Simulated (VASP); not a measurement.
# CdTe (R3m) in VASP: notebook, part 3 of 3

VASP 6.6.1. The steps go on from the part before.

## 4. Relaxation of the atoms, PBE (strain trig of +0.005, ions relaxed)

Input file INCAR:

```
SYSTEM = CdTe
PREC     = Accurate       ! precision mode
ENCUT    = 520            ! plane-wave cutoff, eV
EDIFF    = 1E-6           ! SCF threshold, eV
ISMEAR   = 0              ! smearing method
SIGMA    = 0.01           ! smearing width, eV
LREAL    = .False.        ! projectors in reciprocal space
LASPH    = .True.         ! aspherical terms in the spheres
NELM     = 80             ! most SCF steps
ALGO     = Normal         ! electronic algorithm
ISIF     = 2              ! what is computed and relaxed
LWAVE    = .False.        ! write WAVECAR
LCHARG   = .False.        ! write CHGCAR
GGA      = PE             ! functional
IBRION   = 2              ! ionic algorithm
NSW      = 50             ! ionic steps
EDIFFG   = -0.002         ! ionic threshold
```

Input file KPOINTS:

```
Automatic mesh
0
Gamma
  6 6 6
  0 0 0
```

Input file POSCAR:

```
CdTe
1.0
    0.0320500000      3.2210250000      3.2210250000
    3.2210250000      0.0320500000      3.2210250000
    3.2210250000      3.2210250000      0.0320500000
Cd Te
1 1
Direct
    0.0000000000      0.0000000000      0.0000000000
    0.7500000000      0.7500000000      0.7500000000
```

Potentials or basis: VASP PAW PBE potentials, release 64 (Cd, Te).

Run with:

```bash
$ cat potpaw_PBE.64/Cd/POTCAR potpaw_PBE.64/Te/POTCAR > POTCAR
$ mpirun -np 1 vasp_std > vasp.out
```

OUTCAR:

```text
SYSTEM = CdTe
   PREC = Accurate
   ENCUT = 520
   EDIFF = 1E-6
   ISMEAR = 0
   LREAL = .False.
   LASPH = .True.
   NELM = 80
   ISIF = 2
   GGA = PE
   IBRION = 2
   NSW = 50
   EDIFFG = -0.002

 ion  position               nearest neighbor table
   1  0.000  0.000  0.000-   2 2.77   2 2.77   2 2.77   2 2.80
   2  0.750  0.750  0.750-   1 2.77   1 2.77   1 2.77   1 2.80

  LATTYP: Found a trigonal (rhomboedric) cell.
 ALAT       =     4.5553299885
 COS(alpha) =     0.5099250056

  Lattice vectors:

 A1 = (   0.0320500000,   3.2210250000,   3.2210250000)
 A2 = (   3.2210250000,   0.0320500000,   3.2210250000)
 A3 = (   3.2210250000,   3.2210250000,   0.0320500000)

Analysis of symmetry for initial positions (statically):
=====================================================================
 Subroutine PRICEL returns:
 Original cell was already a primitive cell.

 Routine SETGRP: Setting up the symmetry group for a
 trigonal (rhombohedral) supercell.

 Subroutine GETGRP returns: Found  6 space group operations
 (whereof  6 operations were pure point group operations)
 out of a pool of 12 trial point group operations.

The static configuration has the point symmetry C_3v.

Analysis of symmetry for dynamics (positions and initial velocities):
=====================================================================
 Subroutine PRICEL returns:
 Original cell was already a primitive cell.

 Routine SETGRP: Setting up the symmetry group for a
 trigonal (rhombohedral) supercell.

 Subroutine GETGRP returns: Found  6 space group operations
 (whereof  6 operations were pure point group operations)
 out of a pool of 12 trial point group operations.

The dynamic configuration has the point symmetry C_3v.

 Subroutine INISYM returns: Found  6 space group operations
 (whereof  6 operations are pure point group operations),
 and found     1 'primitive' translations

[... 138 lines left out ...]
 Free energy of the ion-electron system (eV)
  ---------------------------------------------------
  ext. energy  EPLUGINS =         0.00000000
  ---------------------------------------------------
  free energy    TOTEN  =        -4.71817188 eV

  energy without entropy =       -4.71817188  energy(sigma->0) =       -4.71817188

------------------------ aborting loop because EDIFF is reached ----------------------------------------

  FORCE on cell =-STRESS in cart. coord.  units (eV):
  Direction    XX          YY          ZZ          XY          YZ          ZX
  --------------------------------------------------------------------------------------
  -------------------------------------------------------------------------------------
  Total        1.8216493      1.8216493      1.8216493     -0.1837562     -0.1837562     -0.1837562
  in kB       44.3295900     44.3295900     44.3295900     -4.4716818     -4.4716818     -4.4716818
  external PRESSURE =      44.3295900 kB  Pullay stress =       0.0000000 kB
[... 95 lines left out ...]
--------------------------------------- Ionic step        4  -------------------------------------------

 number of electron      17.9999998 magnetization

 Free energy of the ion-electron system (eV)
  ---------------------------------------------------
  ext. energy  EPLUGINS =         0.00000000
  ---------------------------------------------------
  free energy    TOTEN  =        -4.71988487 eV

  energy without entropy =       -4.71988487  energy(sigma->0) =       -4.71988487

 E-fermi :   2.7677     XC(G=0):  -8.7309

 val. band max:        2.6878675384   @ k =   0.0000   0.0000   0.0000
 cond. band min:       3.5277326648   @ k =   0.0000   0.0000   0.0000
 fundamental gap:      0.8398651264
 Fermi energy:         2.7676734747

 k-point     1 :       0.0000    0.0000    0.0000
  band No.  band energies     occupation
      1      -8.7092      2.00000
      2      -5.7567      2.00000
      3      -5.7497      2.00000
      4      -5.7497      2.00000
      5      -5.4667      2.00000
      6      -5.4667      2.00000
      7       2.5982      2.00000
      8       2.6879      2.00000
      9       2.6879      2.00000
     10       3.5277      0.00000
     11       7.1490      0.00000
     12       7.2795      0.00000
     13       7.2795      0.00000
[... 354 lines left out ...]
  band No.  band energies     occupation
      1      -8.1525      2.00000
      2      -5.6109      2.00000
      3      -5.6051      2.00000
      4      -5.5198      2.00000
      5      -5.4531      2.00000
      6      -4.8649      2.00000
      7      -1.7233      2.00000
      8       0.3048      2.00000
      9       0.4092      2.00000
     10       6.3384      0.00000
     11       6.5006      0.00000
     12       9.3844      0.00000
     13       9.7138      0.00000

 [... further k-points ...]

------------------------ aborting loop because EDIFF is reached ----------------------------------------

  FORCE on cell =-STRESS in cart. coord.  units (eV):
  Direction    XX          YY          ZZ          XY          YZ          ZX
  --------------------------------------------------------------------------------------
  -------------------------------------------------------------------------------------
  Total        1.8117919      1.8117919      1.8117919     -0.0715061     -0.0715061     -0.0715061
  in kB       44.0897126     44.0897126     44.0897126     -1.7400903     -1.7400903     -1.7400903
  external PRESSURE =      44.0897126 kB  Pullay stress =       0.0000000 kB
[... 17 lines left out ...]
  FREE ENERGIE OF THE ION-ELECTRON SYSTEM (eV)
  ---------------------------------------------------
  free  energy   TOTEN  =        -4.7198848686 eV

  energy  without entropy=       -4.7198848686  energy(sigma->0) =       -4.71988487

 reached required accuracy - stopping structural energy minimisation
```

OSZICAR:

```text
N       E                     dE             d eps       ncg     rms          rms(c)
DAV:   1     0.102207678030E+03    0.10221E+03   -0.84883E+03   840   0.121E+03
DAV:   2    -0.874668198579E+00   -0.10308E+03   -0.99495E+02   942   0.277E+02
DAV:   3    -0.490883891384E+01   -0.40342E+01   -0.40255E+01  1007   0.575E+01
DAV:   4    -0.494772405901E+01   -0.38885E-01   -0.38882E-01  1160   0.498E+00
[... 21 lines left out ...]
   3 F= -.47198570E+01 E0= -.47198570E+01  d E =-.168516E-02
       N       E                     dE             d eps       ncg     rms          rms(c)
DAV:   1    -0.471987210738E+01   -0.14273E-04   -0.24590E-02   837   0.120E+00    0.241E-02
DAV:   2    -0.471988502385E+01   -0.12916E-04   -0.14426E-04   952   0.104E-01    0.854E-03
DAV:   3    -0.471988486864E+01    0.15521E-06   -0.12519E-06   651   0.108E-02
   4 F= -.47198849E+01 E0= -.47198849E+01  d E =-.171299E-02
```

It took 23 s on 1 thread of Intel Xeon 6975P-C (Granite Rapids), shared host; peak memory 0.21 GiB.

What came out:

- Free energy: -4.7199 eV
- Energy gained by relaxing: 0.9 meV/atom
- Ionic steps: 4
- Pressure after relaxing: 4.4 GPa
- Band gap on the k mesh: 0.84 eV, direct

Step by step:
```tsv
step	energy change (eV)	largest force (eV/Å)	pressure (GPa)
1	0.0000	0.1316	4.43
2	-0.0013	0.0691	4.42
3	-0.0017	0.0160	4.41
4	-0.0017	0.0009	4.41
```

Final structure:
```
Cd Te
1.0
     0.03205    3.22103    3.22103
     3.22103    0.03205    3.22103
     3.22103    3.22103    0.03205
Cd Te
1 1
Direct
  0.99885 0.99885 0.99885
  0.75115 0.75115 0.75115
```

Caveat: spin-orbit coupling is left out, which moves the levels of the heavy elements.

## 5. Overview

| task | level | spin | cell | k mesh | gap on the mesh (eV) | pressure (GPa) |
| --- | --- | --- | --- | --- | --- | --- |
| single point | PBE | off | strain trig of +0.005, ions relaxed | 6 × 6 × 6 | 0.84 | 4.4 |
| single point | PBEsol | non-collinear, zero start, SOC | strain hydro of +0.005 | 8 × 8 × 8 | - | 1.2 |
| relaxation of the atoms | PBE | off | atoms relaxed from: strain trig of +0.005, ions relaxed | 6 × 6 × 6 | 0.84 | 4.4 |

Alike in all rows: potentials or basis VASP PAW PBE potentials, release 64 (Cd, Te); cutoff (eV) 520; smearing gaussian 0.01 eV.

Caveats: spin-orbit coupling is left out, which moves the levels of the heavy elements (some runs); the PAW data sets were made with another functional, which shifts forces and pressure a little (some runs).

Total energies depend on the potentials used, so only differences within one code and one set of settings carry meaning.
